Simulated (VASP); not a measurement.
# BaAlPb (P-6m2) in VASP: single point with PBEsol

Aim: the single point of BaAlPb with PBEsol.

Program: VASP 6.6.1. These are calculated values, not measurements. Logs are shortened: lines on timing, memory, paths and dates and some standing lists are left out, and cuts for length are marked.

## (1) The cell of the first run

Symmetry: P-6m2, No. 187, hexagonal system. Conventional cell: a = 4.696 Å, b = 4.696 Å, c = 5.153 Å, α = 90.00°, β = 90.00°, γ = 120.00°. Ba (site symmetry -6m2) has 6 Al at 3.74 Å and 6 Pb at 3.74 Å and 6 Ba at 4.70 Å within 4.9 Å. Al (site symmetry -6m2) has 3 Pb at 2.71 Å and 6 Ba at 3.74 Å within 3.8 Å. Pb (site symmetry -6m2) has 3 Al at 2.71 Å and 6 Ba at 3.74 Å within 3.8 Å.

## (2) Single point, PBEsol (Ge replaced by Pb, lengths x 1.034, strained)

INCAR reads:

```
SYSTEM = BaAlPb
PREC = Accurate ; ENCUT = 520
EDIFF = 1E-7 ; ISMEAR = 0
SIGMA = 0.1 ; LREAL = .False.
LASPH = .True. ; NELM = 100
ALGO = Normal ; ISIF = 2
LWAVE = .False. ; LCHARG = .False.
GGA = PS ; NBANDS = 20
```

KPOINTS reads:

```
Automatic mesh
0
Gamma
  12 12 8
  0 0 0
```

POSCAR reads:

```
BaAlPb
1.0
    4.6956727328      0.0000000000      0.0000000000
   -2.3478363664      4.0665718745      0.0000000000
    0.0000000000      0.0000000000      5.1532040677
Ba Al Pb
1 1 1
Direct
    0.0000000000      0.0000000000      0.0000000000
    0.6666666700      0.3333333300      0.5000000000
    0.3333333300      0.6666666700      0.5000000000
```

Potentials or basis: VASP PAW PBE potentials, release 64 (Ba_sv, Al, Pb_d).

Started as:

```bash
$ cat potpaw_PBE.64/Ba_sv/POTCAR potpaw_PBE.64/Al/POTCAR potpaw_PBE.64/Pb_d/POTCAR > POTCAR
$ mpirun -np 1 vasp_std > vasp.out
```

OUTCAR:

```text
SYSTEM = BaAlPb
   PREC = Accurate
   ENCUT = 520
   EDIFF = 1E-7
   ISMEAR = 0
   LREAL = .False.
   LASPH = .True.
   NELM = 100
   ISIF = 2
   GGA = PS

 ion  position               nearest neighbor table
   1  0.000  0.000  0.000-   2 3.74   3 3.74   2 3.74   3 3.74   2 3.74   2 3.74   3 3.74   3 3.74
                             2 3.74   2 3.74   3 3.74   3 3.74
   2  0.667  0.333  0.500-   3 2.71   3 2.71   3 2.71   1 3.74   1 3.74   1 3.74   1 3.74   1 3.74
                             1 3.74
   3  0.333  0.667  0.500-   2 2.71   2 2.71   2 2.71   1 3.74   1 3.74   1 3.74   1 3.74   1 3.74
                             1 3.74

  LATTYP: Found a hexagonal cell.
 ALAT       =     4.6956727328
 C/A-ratio  =     1.0974368021

  Lattice vectors:

 A1 = (   4.6956727328,   0.0000000000,   0.0000000000)
 A2 = (  -2.3478363664,   4.0665718745,   0.0000000000)
 A3 = (   0.0000000000,   0.0000000000,   5.1532040677)

Analysis of symmetry for initial positions (statically):
=====================================================================
 Subroutine PRICEL returns:
 Original cell was already a primitive cell.

 Routine SETGRP: Setting up the symmetry group for a
 hexagonal supercell.

 Subroutine GETGRP returns: Found 12 space group operations
 (whereof 12 operations were pure point group operations)
 out of a pool of 24 trial point group operations.

The static configuration has the point symmetry D_3h.

Analysis of symmetry for dynamics (positions and initial velocities):
=====================================================================
 Subroutine PRICEL returns:
 Original cell was already a primitive cell.

 Routine SETGRP: Setting up the symmetry group for a
 hexagonal supercell.

 Subroutine GETGRP returns: Found 12 space group operations
 (whereof 12 operations were pure point group operations)
 out of a pool of 24 trial point group operations.

The dynamic configuration has the point symmetry D_3h.

 Subroutine INISYM returns: Found 12 space group operations
 (whereof 12 operations are pure point group operations),
 and found     1 'primitive' translations

----------------------------------------------------------------------------------------

                                     Primitive cell

  volume of cell :      98.4019

  direct lattice vectors                    reciprocal lattice vectors
     4.695672733  0.000000000  0.000000000     0.212962031  0.122953686  0.000000000
    -2.347836366  4.066571875  0.000000000     0.000000000  0.245907371  0.000000000
[... 83 lines left out ...]
   LSORBIT =      F    spin-orbit coupling
   LASPH  =      T    aspherical Exc in radial PAW
   ENCUT  =  520.0 eV  38.22 Ry    6.18 a.u.   8.73  8.73  9.58*2*pi/ulx,y,z
   NELM   =    100;   NELMIN=  2; NELMDL= -5     # of ELM steps
   EDIFF  = 0.1E-06   stopping-criterion for ELM
   LREAL  =      F    real-space projection
   EDIFFG = 0.1E-05   stopping-criterion for IOM
   NSW    =      0    number of steps for IOM
   IBRION =     -1    ionic relax: 0-MD 1-quasi-New 2-CG
   NFREE  =      0    steps in history (QN), initial steepest desc. (CG)
   ISIF   =      2    stress and relaxation
   ISYM   =      2    0-nonsym 1-usesym 2-fastsym
   POTIM  = 0.5000    time-step for ionic-motion
   TEBEG  =    0.0;   TEEND  =   0.0 temperature during run
   PSTRESS=    0.0 pullay stress
   NELECT =      27.0000    total number of electrons
   NUPDOWN=      -1.0000    fix difference up-down
   EMIN   =  10.00;   EMAX   =-10.00  energy-range for DOS
   EFERMI =   0.00;   METHOD = LEGACY
   ISMEAR =     0;   SIGMA  =   0.10  broadening in eV -4-tet -1-fermi 0-gaus
   EFERMI_NEDOS =   21; number of points for ismear=-14 and -15
   IALGO  =     38    algorithm
   IMIX   =      4    mixing-type and parameters
     AMIX     =   0.40;   BMIX     =  1.00
     AMIX_MAG =   1.60;   BMIX_MAG =  1.00
  volume/ion in A,a.u.               =      32.80       221.35
  Fermi-wavevector in a.u.,A,eV,Ry     =   1.063804  2.010298 15.397422  1.131679
  Thomas-Fermi vector in A             =   2.199301
   LORBIT       =      0    0 simple, 1 ext, 2 COOP (PROOUT), +10 PAW based schemes
   GGA     = PS    functional components
   LHFCALC =     F    Hartree Fock is set to
   AEXX    =    0.0000 exact exchange contribution
   IVDW    =     0    specifies the selected vdW correction
   LEPSILON=     F    determine dielectric tensor
   LRPA    =     F    only Hartree local field effects (RPA)
 non-spin polarized calculation
 Gauss-broadening in eV      SIGMA  =   0.10
  energy-cutoff  :      520.00
  volume of cell :       98.40
 maximum number of plane-waves:      2679
 NGX is ok and might be reduce to    36
   NGX = 17   NGY = 17   NGZ = 19

 number of electron      27.0000003 magnetization

 Free energy of the ion-electron system (eV)
  ---------------------------------------------------
  ext. energy  EPLUGINS =         0.00000000
  ---------------------------------------------------
  free energy    TOTEN  =       -11.21139922 eV

  energy without entropy =      -11.20346960  energy(sigma->0) =      -11.20743441

 E-fermi :   4.4498     XC(G=0):  -9.1731

 val. band max:        4.4409389758   @ k =   0.3333   0.0833   0.1250
 cond. band min:       4.4599838625   @ k =   0.0833   0.0000   0.1250
 fundamental gap:      0.0190448867
 Fermi energy:         4.4498263166

 k-point     1 :       0.0000    0.0000    0.0000
  band No.  band energies     occupation
      1     -23.6132      2.00000
      2     -12.4062      2.00000
      3     -12.4062      2.00000
      4     -12.2990      2.00000
      5     -12.2640      2.00000
      6     -12.2640      2.00000
[... 541 lines left out ...]
     19       8.2551      0.00000
     20       8.9932      0.00000

 [... further k-points ...]
[... 5 lines left out ...]
  --------------------------------------------------------------------------------------
  -------------------------------------------------------------------------------------
  Total        0.2570089      0.2570089     -0.4138383      0.0000000     -0.0000000      0.0000000
  in kB        4.1846110      4.1846110     -6.7381026      0.0000000     -0.0000000      0.0000000
  external PRESSURE =       0.5437065 kB  Pullay stress =       0.0000000 kB

 VOLUME and BASIS-vectors are now :
 -----------------------------------------------------------------------------
  energy-cutoff  :      520.00
  volume of cell :       98.40
      direct lattice vectors                 reciprocal lattice vectors
     4.695672733  0.000000000  0.000000000     0.212962031  0.122953686  0.000000000
    -2.347836366  4.066571875  0.000000000     0.000000000  0.245907371  0.000000000
     0.000000000  0.000000000  5.153204068     0.000000000  0.000000000  0.194054027

 POSITION                                       TOTAL-FORCE (eV/Angst)
 -----------------------------------------------------------------------------------
      0.00000      0.00000      0.00000         0.000000     -0.000000      0.000000
      2.34784      1.35552      2.57660         0.000000      0.000000      0.000000
     -0.00000      2.71105      2.57660        -0.000000      0.000000      0.000000
 -----------------------------------------------------------------------------------
    total drift:                                0.000021     -0.000012     -0.000000

  FREE ENERGIE OF THE ION-ELECTRON SYSTEM (eV)
  ---------------------------------------------------
  free  energy   TOTEN  =       -11.2113992222 eV

  energy  without entropy=      -11.2034695957  energy(sigma->0) =      -11.20743441
```

OSZICAR:

```text
N       E                     dE             d eps       ncg     rms          rms(c)
DAV:   1     0.231009351316E+03    0.23101E+03   -0.12060E+04  3800   0.127E+03
DAV:   2     0.860768690364E+01   -0.22240E+03   -0.21340E+03  3896   0.321E+02
DAV:   3    -0.105203935020E+02   -0.19128E+02   -0.18825E+02  4680   0.106E+02
DAV:   4    -0.112932910233E+02   -0.77290E+00   -0.76938E+00  5764   0.204E+01
DAV:   5    -0.113114821722E+02   -0.18191E-01   -0.18178E-01  4876   0.266E+00    0.370E+00
DAV:   6    -0.112403685336E+02    0.71114E-01   -0.84419E-02  5260   0.390E+00    0.210E+00
DAV:   7    -0.112117328938E+02    0.28636E-01   -0.60682E-02  5192   0.290E+00    0.318E-01
DAV:   8    -0.112113585058E+02    0.37439E-03   -0.50099E-03  5420   0.684E-01    0.969E-02
DAV:   9    -0.112113871320E+02   -0.28626E-04   -0.41814E-04  4800   0.117E-01    0.256E-02
DAV:  10    -0.112113983287E+02   -0.11197E-04   -0.26318E-05  4664   0.346E-02    0.155E-02
DAV:  11    -0.112113995417E+02   -0.12130E-05   -0.28939E-06  5356   0.130E-02    0.333E-03
DAV:  12    -0.112113992876E+02    0.25405E-06   -0.16710E-07  3780   0.440E-03    0.987E-04
DAV:  13    -0.112113992222E+02    0.65399E-07   -0.22675E-08  2648   0.130E-03
   1 F= -.11211399E+02 E0= -.11207434E+02  d E =-.792963E-02
```

Wall time 77 s (1 thread of Intel Xeon Platinum 8488C (Sapphire Rapids), shared host); peak memory 0.36 GiB.

What came out:

```
Free energy            : -11.2114 eV
Pressure               : 0.1 GPa
Band gap on the k mesh : zero (an odd number of electrons rules out a gap without spin polarisation)
```

Caveat: the cell differs from its parent crystal (Ge replaced by Pb, lengths x 1.034, strained); the PAW data sets were made with another functional, which shifts forces and pressure a little; spin-orbit coupling is left out, which moves the levels of the heavy elements.
